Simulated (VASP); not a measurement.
# NaHg2 (P6/mmm) in VASP: further runs, part 2 of 2

VASP 6.6.1. Earlier steps stand in the parts before.

## (4) Single point, r2SCAN

This run uses another cell than the first one, of 18.97 Å³/atom.

POSCAR reads:

```
NaHg2
1.0
    4.7593077364      0.0000000000      0.0000000000
   -2.3796538682      4.1216814041      0.0000000000
    0.0000000000      0.0000000000      2.9007968592
Na Hg
1 2
Direct
    0.0000000000      0.0000000000      0.0000000000
    0.3333333333      0.6666666667      0.5000000000
    0.6666666667      0.3333333333      0.5000000000
```

INCAR.step1 reads:

```
SYSTEM = NaHg2
PREC = Accurate
ENCUT = 520
ISMEAR = 0
SIGMA = 0.1
LREAL = .False.
LASPH = .True.
NELM = 100
NBANDS = 22
GGA = PE
ALGO = Normal
EDIFF = 1E-4
LWAVE = .True.
LCHARG = .False.
```

INCAR.step2 reads:

```
SYSTEM = NaHg2
PREC = Accurate
ENCUT = 520
EDIFF = 1E-7
ISMEAR = 0
SIGMA = 0.1
LREAL = .False.
LASPH = .True.
NELM = 100
ALGO = Normal
ISIF = 2
LWAVE = .False.
LCHARG = .False.
METAGGA = R2SCAN
LMIXTAU = .True.
NBANDS = 22
ISTART = 1
```

KPOINTS reads:

```
Automatic mesh
0
Gamma
  12 12 14
  0 0 0
```

Potentials or basis: VASP PAW PBE potentials, release 64 (Na_pv, Hg).

Started as:

```sh
$ cat potpaw_PBE.64/Na_pv/POTCAR potpaw_PBE.64/Hg/POTCAR > POTCAR
$ cp INCAR.step1 INCAR
$ mpirun -np 1 vasp_std > vasp.out
$ cp INCAR.step2 INCAR
$ mpirun -np 1 vasp_std > vasp.out
```

OUTCAR:

```text
SYSTEM = NaHg2
   PREC = Accurate
   ENCUT = 520
   EDIFF = 1E-7
   ISMEAR = 0
   LREAL = .False.
   LASPH = .True.
   NELM = 100
   ISIF = 2
   METAGGA = R2SCAN
   ISTART = 1

 ion  position               nearest neighbor table
   1  0.000  0.000  0.000-   2 3.11   3 3.11   2 3.11   3 3.11   2 3.11   2 3.11   3 3.11   3 3.11
                             3 3.11   3 3.11   2 3.11   2 3.11
   2  0.333  0.667  0.500-   3 2.75   3 2.75   3 2.75   1 3.11   1 3.11   1 3.11   1 3.11   1 3.11
                             1 3.11
   3  0.667  0.333  0.500-   2 2.75   2 2.75   2 2.75   1 3.11   1 3.11   1 3.11   1 3.11   1 3.11
                             1 3.11

  LATTYP: Found a hexagonal cell.
 ALAT       =     4.7593077364
 C/A-ratio  =     0.6094997466

  Lattice vectors:

 A1 = (   4.7593077364,   0.0000000000,   0.0000000000)
 A2 = (  -2.3796538682,   4.1216814041,   0.0000000000)
 A3 = (   0.0000000000,   0.0000000000,   2.9007968592)

Analysis of symmetry for initial positions (statically):
=====================================================================
 Subroutine PRICEL returns:
 Original cell was already a primitive cell.

 Routine SETGRP: Setting up the symmetry group for a
 hexagonal supercell.
[... 169 lines left out ...]

 E-fermi :   4.0630     XC(G=0): -11.6810

 val. band max:        4.0080068159   @ k =   0.4167   0.0000   0.2143
 cond. band min:       4.0930971201   @ k =   0.3333   0.0833   0.4286
 fundamental gap:      0.0850903042
 Fermi energy:         4.0630476813

 k-point     1 :       0.0000    0.0000    0.0000
  band No.  band energies     occupation
      1     -21.6515      2.00000
      2     -21.6512      2.00000
      3     -21.6029      2.00000
      4      -6.1213      2.00000
      5      -5.5539      2.00000
      6      -4.8763      2.00000
[... 589 lines left out ...]
     21      14.3967      0.00000
     22      17.0995      0.00000

 [... further k-points ...]

------------------------ aborting loop because EDIFF is reached ----------------------------------------

  FORCE on cell =-STRESS in cart. coord.  units (eV):
  Direction    XX          YY          ZZ          XY          YZ          ZX
  --------------------------------------------------------------------------------------
  -------------------------------------------------------------------------------------
  Total        5.5551361      5.5551361      5.5457205      0.0000000     -0.0000000      0.0000000
  in kB      156.4118888    156.4118888    156.1467812      0.0000000     -0.0000000      0.0000000
  external PRESSURE =     156.3235196 kB  Pullay stress =       0.0000000 kB

 VOLUME and BASIS-vectors are now :
 -----------------------------------------------------------------------------
  energy-cutoff  :      520.00
  volume of cell :       56.90
      direct lattice vectors                 reciprocal lattice vectors
     4.759307736  0.000000000  0.000000000     0.210114591  0.121309716  0.000000000
    -2.379653868  4.121681404  0.000000000     0.000000000  0.242619432  0.000000000
     0.000000000  0.000000000  2.900796859     0.000000000  0.000000000  0.344732861

 POSITION                                       TOTAL-FORCE (eV/Angst)
 -----------------------------------------------------------------------------------
      0.00000      0.00000      0.00000        -0.000000     -0.000000     -0.000000
     -0.00000      2.74779      1.45040         0.000000      0.000000      0.000000
      2.37965      1.37389      1.45040        -0.000000      0.000000     -0.000000
 -----------------------------------------------------------------------------------
    total drift:                                0.000000      0.000000     -0.000000

  FREE ENERGIE OF THE ION-ELECTRON SYSTEM (eV)
  ---------------------------------------------------
  free  energy   TOTEN  =      -102.5003715880 eV

  energy  without entropy=     -102.4973638275  energy(sigma->0) =     -102.49886771
```

OSZICAR.step1:

```text
N       E                     dE             d eps       ncg     rms          rms(c)
DAV:   1     0.285580355912E+03    0.28558E+03   -0.15655E+04  6800   0.155E+03
DAV:   2     0.876504103447E+01   -0.27682E+03   -0.26198E+03  6796   0.429E+02
DAV:   3    -0.179684442773E+01   -0.10562E+02   -0.10465E+02  8044   0.910E+01
DAV:   4    -0.188602950436E+01   -0.89185E-01   -0.89164E-01  7354   0.800E+00
DAV:   5    -0.188693518770E+01   -0.90568E-03   -0.90567E-03  8006   0.770E-01    0.779E+00
DAV:   6    -0.161137670582E+01    0.27556E+00   -0.59295E-01  7912   0.785E+00    0.563E+00
DAV:   7    -0.158544183170E+01    0.25935E-01   -0.68436E-02  7764   0.201E+00    0.263E+00
DAV:   8    -0.158177713896E+01    0.36647E-02   -0.77868E-03  7258   0.919E-01    0.183E-01
DAV:   9    -0.158177270569E+01    0.44333E-05   -0.12182E-04  5280   0.123E-01
   1 F= -.15817727E+01 E0= -.15803148E+01  d E =-.291575E-02
```

It took 3.3 min on 1 thread of Intel Xeon 6975P-C (Granite Rapids), shared host; peak memory 0.3 GiB.

What came out:

* Free energy: -102.5004 eV
* Pressure: 15.6 GPa
* Band gap on the k mesh: zero (an odd number of electrons rules out a gap without spin polarisation)

Caveat: the cell stands under pressure; the PAW data sets were made with another functional, which shifts forces and pressure a little; spin-orbit coupling is left out, which moves the levels of the heavy elements.

## (5) Single point, r2SCAN (22.78 Å³/atom)

This run uses another cell than the first one, of 22.78 Å³/atom.

POSCAR reads:

```
NaHg2
1.0
    5.0119214517      0.0000000000      0.0000000000
   -2.5059607259      4.3404512990      0.0000000000
    0.0000000000      0.0000000000      3.1417233571
Na Hg
1 2
Direct
    0.0000000000      0.0000000000      0.0000000000
    0.3333333333      0.6666666667      0.5000000000
    0.6666666667      0.3333333333      0.5000000000
```

INCAR.step1 reads:

```
SYSTEM = NaHg2
ALGO = Normal ; EDIFF = 1E-4
ENCUT = 520 ; GGA = PE
ISMEAR = 0 ; LASPH = .TRUE.
LCHARG = .FALSE. ; LREAL = .FALSE.
LWAVE = .TRUE. ; NBANDS = 22
NELM = 80 ; PREC = Accurate
SIGMA = 0.1
```

INCAR.step2 reads:

```
SYSTEM = NaHg2
ALGO = Normal ; EDIFF = 1E-6
ENCUT = 520 ; ISIF = 2
ISMEAR = 0 ; ISTART = 1
LASPH = .TRUE. ; LCHARG = .FALSE.
LMIXTAU = .TRUE. ; LREAL = .FALSE.
LWAVE = .FALSE. ; METAGGA = R2SCAN
NBANDS = 22 ; NELM = 80
PREC = Accurate ; SIGMA = 0.1
```

KPOINTS reads:

```
k-points
0
G
  12 12 14
  0 0 0
```

Started as:

```sh
$ cat potpaw_PBE.64/Na_pv/POTCAR potpaw_PBE.64/Hg/POTCAR > POTCAR
$ cp INCAR.step1 INCAR
$ mpirun -np 1 vasp_std > vasp.out
$ cp INCAR.step2 INCAR
$ mpirun -np 1 vasp_std > vasp.out
```

It took 23 min on 1 thread of Oxide Virtual Turin-like, shared host; peak memory 0.31 GiB.

It converged, with:

```yaml
Free_energy: -103.0537 eV
Pressure: 2.2 GPa
Band_gap_on_the_k_mesh: zero (an odd number of electrons rules out a gap without spin polarisation)
```

Stress tensor (GPa, compression positive):
```
2.27 0.00 0.00
0.00 2.27 0.00
0.00 0.00 2.13
```

Levels at points of the mesh, in eV from the Fermi level:
```
           k point  band 12  band 13  band 14  band 15  band 16  band 17  band 18  band 19  band 20  band 21
(0.00, 0.00, 0.00)    -7.42    -6.83    -6.83    -0.20     1.10     1.10     3.88     3.88     4.51     8.49
(0.50, 0.00, 0.00)    -6.82    -6.76    -5.83    -5.45    -0.83     1.19     7.97     8.60     8.81    10.27
(0.00, 0.00, 0.50)    -7.38    -6.23    -4.00    -2.25     3.27     4.20     4.27     4.27     6.62     6.62
(0.50, 0.00, 0.50)    -6.60    -6.42    -2.89    -2.08    -0.41     1.24     1.89     4.18     6.10     7.71
```

Caveat: the PAW data sets were made with another functional, which shifts forces and pressure a little; spin-orbit coupling is left out, which moves the levels of the heavy elements.

## (6) Single point, r2SCAN (23.51 Å³/atom)

This run uses another cell than the first one, of 23.51 Å³/atom.

POSCAR reads:

```
NaHg2
1.0
    5.0564676018      0.0000000000      0.0000000000
   -2.5282338009      4.3790293966      0.0000000000
    0.0000000000      0.0000000000      3.1851205608
Na Hg
1 2
Direct
    0.0000000000      0.0000000000      0.0000000000
    0.3333333333      0.6666666667      0.5000000000
    0.6666666667      0.3333333333      0.5000000000
```

INCAR.step1 reads:

```
PREC = Accurate
ENCUT = 520
ISMEAR = 0
SIGMA = 0.1
LREAL = F
LASPH = T
NELM = 100
NBANDS = 22
GGA = PE
ALGO = Normal
EDIFF = 1E-4
LWAVE = T
LCHARG = F
```

INCAR.step2 reads:

```
PREC = Accurate
ENCUT = 520
EDIFF = 1E-6
ISMEAR = 0
SIGMA = 0.1
LREAL = F
LASPH = T
NELM = 100
ALGO = Normal
ISIF = 2
LWAVE = F
LCHARG = F
METAGGA = R2SCAN
LMIXTAU = T
NBANDS = 22
ISTART = 1
```

KPOINTS reads:

```
Automatic mesh
0
Gamma
  12 12 14
```

Potentials or basis: VASP PAW PBE potentials, release 64 (Na_pv, Hg).

Started as:

```sh
$ cat potpaw_PBE.64/Na_pv/POTCAR potpaw_PBE.64/Hg/POTCAR > POTCAR
$ cp INCAR.step1 INCAR
$ mpirun -np 1 vasp_std > vasp.out
$ cp INCAR.step2 INCAR
$ mpirun -np 1 vasp_std > vasp.out
```

OUTCAR:

```text
PREC = Accurate
   ENCUT = 520
   EDIFF = 1E-6
   ISMEAR = 0
   LREAL = F
   LASPH = T
   NELM = 100
   ISIF = 2
   METAGGA = R2SCAN
   ISTART = 1

 ion  position               nearest neighbor table
   1  0.000  0.000  0.000-   2 3.33   3 3.33   2 3.33   3 3.33   3 3.33   3 3.33   2 3.33   2 3.33
                             3 3.33   3 3.33   2 3.33   2 3.33
   2  0.333  0.667  0.500-   3 2.92   3 2.92   3 2.92   1 3.33   1 3.33   1 3.33   1 3.33   1 3.33
                             1 3.33
   3  0.667  0.333  0.500-   2 2.92   2 2.92   2 2.92   1 3.33   1 3.33   1 3.33   1 3.33   1 3.33
                             1 3.33

  LATTYP: Found a hexagonal cell.
 ALAT       =     5.0564676018
 C/A-ratio  =     0.6299102084

  Lattice vectors:

 A1 = (   5.0564676018,   0.0000000000,   0.0000000000)
 A2 = (  -2.5282338009,   4.3790293966,   0.0000000000)
 A3 = (   0.0000000000,   0.0000000000,   3.1851205608)

Analysis of symmetry for initial positions (statically):
=====================================================================
 Subroutine PRICEL returns:
 Original cell was already a primitive cell.
[... 170 lines left out ...]

  energy without entropy =     -103.07059631  energy(sigma->0) =     -103.07313714

 E-fermi :   2.5107     XC(G=0): -10.4454

 val. band max:        2.4991229974   @ k =   0.2500  -0.0000   0.0000
 cond. band min:       2.5121637991   @ k =   0.1667   0.0833   0.0714
 fundamental gap:      0.0130408017
 Fermi energy:         2.5106592801

 k-point     1 :       0.0000    0.0000    0.0000
  band No.  band energies     occupation
      1     -23.2573      2.00000
      2     -23.2569      2.00000
      3     -23.2566      2.00000
      4      -6.2112      2.00000
      5      -5.9006      2.00000
      6      -5.3818      2.00000
[... 589 lines left out ...]
     21      11.5012      0.00000
     22      13.8472      0.00000

 [... further k-points ...]

------------------------ aborting loop because EDIFF is reached ----------------------------------------

  FORCE on cell =-STRESS in cart. coord.  units (eV):
  Direction    XX          YY          ZZ          XY          YZ          ZX
  --------------------------------------------------------------------------------------
  -------------------------------------------------------------------------------------
  Total        0.4731077      0.4731077      0.4366856      0.0000000      0.0000000      0.0000000
  in kB       10.7478016     10.7478016      9.9203834      0.0000000      0.0000000      0.0000000
  external PRESSURE =      10.4719955 kB  Pullay stress =       0.0000000 kB

 VOLUME and BASIS-vectors are now :
 -----------------------------------------------------------------------------
  energy-cutoff  :      520.00
  volume of cell :       70.53
      direct lattice vectors                 reciprocal lattice vectors
     5.056467602  0.000000000  0.000000000     0.197766520  0.114180553  0.000000000
    -2.528233801  4.379029397  0.000000000     0.000000000  0.228361107  0.000000000
     0.000000000  0.000000000  3.185120561     0.000000000  0.000000000  0.313959858

 POSITION                                       TOTAL-FORCE (eV/Angst)
 -----------------------------------------------------------------------------------
      0.00000      0.00000      0.00000        -0.000000      0.000000      0.000000
     -0.00000      2.91935      1.59256         0.000000     -0.000000      0.000000
      2.52823      1.45968      1.59256        -0.000000      0.000000      0.000000
 -----------------------------------------------------------------------------------
    total drift:                                0.000000     -0.000000      0.000000

  FREE ENERGIE OF THE ION-ELECTRON SYSTEM (eV)
  ---------------------------------------------------
  free  energy   TOTEN  =      -103.0756779738 eV

  energy  without entropy=     -103.0705963122  energy(sigma->0) =     -103.07313714
```

OSZICAR.step1:

```text
N       E                     dE             d eps       ncg     rms          rms(c)
DAV:   1     0.273488432165E+03    0.27349E+03   -0.15313E+04  6804   0.146E+03
DAV:   2     0.812438375538E+01   -0.26536E+03   -0.24986E+03  6826   0.407E+02
DAV:   3    -0.242511996610E+01   -0.10550E+02   -0.10445E+02  8024   0.882E+01
DAV:   4    -0.252025583729E+01   -0.95136E-01   -0.95100E-01  7240   0.814E+00
DAV:   5    -0.252136272322E+01   -0.11069E-02   -0.11069E-02  7972   0.835E-01    0.427E+00
DAV:   6    -0.234844737991E+01    0.17292E+00   -0.43746E-01  7750   0.615E+00    0.342E+00
DAV:   7    -0.233827664421E+01    0.10171E-01   -0.39044E-02  7428   0.141E+00    0.194E+00
DAV:   8    -0.233696248346E+01    0.13142E-02   -0.40203E-03  7234   0.634E-01    0.103E-01
DAV:   9    -0.233697753900E+01   -0.15056E-04   -0.20803E-04  5890   0.142E-01
   1 F= -.23369775E+01 E0= -.23347594E+01  d E =-.443622E-02
```

Wall time 18 min (1 thread of Oxide Virtual Turin-like, shared host); peak memory 0.32 GiB.

Results:

```yaml
Free_energy: -103.0757 eV
Pressure: 1.0 GPa
Band_gap_on_the_k_mesh: zero (an odd number of electrons rules out a gap without spin polarisation)
```

Stress tensor (GPa, compression positive):
```
1.07 0.00 0.00
0.00 1.07 0.00
0.00 0.00 0.99
```

Levels at points of the mesh, in eV from the Fermi level:
| k point | band 12 | band 13 | band 14 | band 15 | band 16 | band 17 | band 18 | band 19 |
| --- | --- | --- | --- | --- | --- | --- | --- | --- |
| (0.00, 0.00, 0.00) | -7.38 | -6.82 | -6.82 | -0.31 | 1.13 | 1.13 | 3.81 | 3.81 |
| (0.50, 0.00, 0.00) | -6.80 | -6.75 | -5.81 | -5.34 | -0.76 | 1.12 | 7.87 | 8.47 |
| (0.00, 0.00, 0.50) | -7.32 | -6.26 | -4.09 | -2.16 | 2.97 | 4.15 | 4.15 | 4.16 |
| (0.50, 0.00, 0.50) | -6.60 | -6.42 | -2.98 | -2.14 | -0.36 | 1.24 | 1.86 | 4.00 |

Caveat: the PAW data sets were made with another functional, which shifts forces and pressure a little; spin-orbit coupling is left out, which moves the levels of the heavy elements.

## (7) Single point, r2SCAN

This run uses another cell than the first one, of 24.24 Å³/atom.

POSCAR reads:

```
NaHg2
1.0
    5.0919715814      0.0000000000      0.0000000000
   -2.5459857907      4.4097767449      0.0000000000
    0.0000000000      0.0000000000      3.2379986015
Na Hg
1 2
Direct
    0.0000000000      0.0000000000      0.0000000000
    0.3333333333      0.6666666667      0.5000000000
    0.6666666667      0.3333333333      0.5000000000
```

INCAR.step1 reads:

```
  PREC = Accurate
  ENCUT = 520
  ISMEAR = 0
  SIGMA = 0.1
  LREAL = False
  LASPH = True
  NELM = 100
  NBANDS = 22
  GGA = PE
  ALGO = Normal
  EDIFF = 1E-4
  LWAVE = True
  LCHARG = False
```

INCAR.step2 reads:

```
  PREC = Accurate
  ENCUT = 520
  EDIFF = 1E-6
  ISMEAR = 0
  SIGMA = 0.1
  LREAL = False
  LASPH = True
  NELM = 100
  ALGO = Normal
  ISIF = 2
  LWAVE = False
  LCHARG = True
  METAGGA = R2SCAN
  LMIXTAU = True
  LELF = True
  LVHAR = True
  NBANDS = 22
  ISTART = 1
```

KPOINTS reads:

```
regular mesh
0
Gamma
  12 12 14
```

Started as:

```sh
$ cat potpaw_PBE.64/Na_pv/POTCAR potpaw_PBE.64/Hg/POTCAR > POTCAR
$ cp INCAR.step1 INCAR
$ mpirun -np 1 vasp_std > vasp.out
$ cp INCAR.step2 INCAR
$ mpirun -np 1 vasp_std > vasp.out
```

It took 18 min on 1 thread of Oxide Virtual Turin-like, shared host; peak memory 0.32 GiB.

Results (log left out):

| Item | Value |
| --- | --- |
| Free energy | -103.0840 eV |
| Pressure | 0.2 GPa |
| Band gap on the k mesh | zero (an odd number of electrons rules out a gap without spin polarisation) |

Stress tensor (GPa, compression positive):
```
0.23 0.00 0.00
0.00 0.23 0.00
0.00 0.00 0.11
```

Levels at points of the mesh, in eV from the Fermi level:
| k point | band 12 | band 13 | band 14 | band 15 | band 16 | band 17 | band 18 | band 19 |
| --- | --- | --- | --- | --- | --- | --- | --- | --- |
| (0.00, 0.00, 0.00) | -7.35 | -6.81 | -6.81 | -0.36 | 1.18 | 1.18 | 3.77 | 3.77 |
| (0.50, 0.00, 0.00) | -6.76 | -6.74 | -5.77 | -5.24 | -0.68 | 1.08 | 7.82 | 8.39 |
| (0.00, 0.00, 0.50) | -7.25 | -6.30 | -4.20 | -2.08 | 2.70 | 4.05 | 4.05 | 4.15 |
| (0.50, 0.00, 0.50) | -6.60 | -6.43 | -3.10 | -2.22 | -0.32 | 1.25 | 1.83 | 3.83 |

Caveat: the PAW data sets were made with another functional, which shifts forces and pressure a little; spin-orbit coupling is left out, which moves the levels of the heavy elements.

## (8) The runs side by side

| cell | k mesh | gap on the mesh (eV) | pressure (GPa) |
| --- | --- | --- | --- |
| a = 4.431, b = 4.431, c = 2.637 Å, angles 90.0, 90.0, 120.0°, 3 atoms | 12 × 12 × 16 | none | 62.5 |
| a = 4.612, b = 4.612, c = 2.774 Å, angles 90.0, 90.0, 120.0°, 3 atoms | 12 × 12 × 14 | none | 31.3 |
| a = 4.759, b = 4.759, c = 2.901 Å, angles 90.0, 90.0, 120.0°, 3 atoms | 12 × 12 × 14 | none | 15.6 |
| a = 5.012, b = 5.012, c = 3.142 Å, angles 90.0, 90.0, 120.0°, 3 atoms | 12 × 12 × 14 | none | 2.2 |
| a = 5.056, b = 5.056, c = 3.185 Å, angles 90.0, 90.0, 120.0°, 3 atoms | 12 × 12 × 14 | none | 1.0 |
| a = 5.092, b = 5.092, c = 3.238 Å, angles 90.0, 90.0, 120.0°, 3 atoms | 12 × 12 × 14 | none | 0.2 |

Alike in all rows: task single point; level r2SCAN; potentials or basis VASP PAW PBE potentials, release 64 (Na_pv, Hg); no spin polarisation; cutoff (eV) 520; smearing gaussian 0.1 eV.

Caveats: the PAW data sets were made with another functional, which shifts forces and pressure a little; spin-orbit coupling is left out, which moves the levels of the heavy elements; the cell stands under pressure (at least some runs).

Absolute energies hang on the potentials; compare differences alone.

The gap in the log of VASP goes by the Fermi energy; the results here count the filled bands.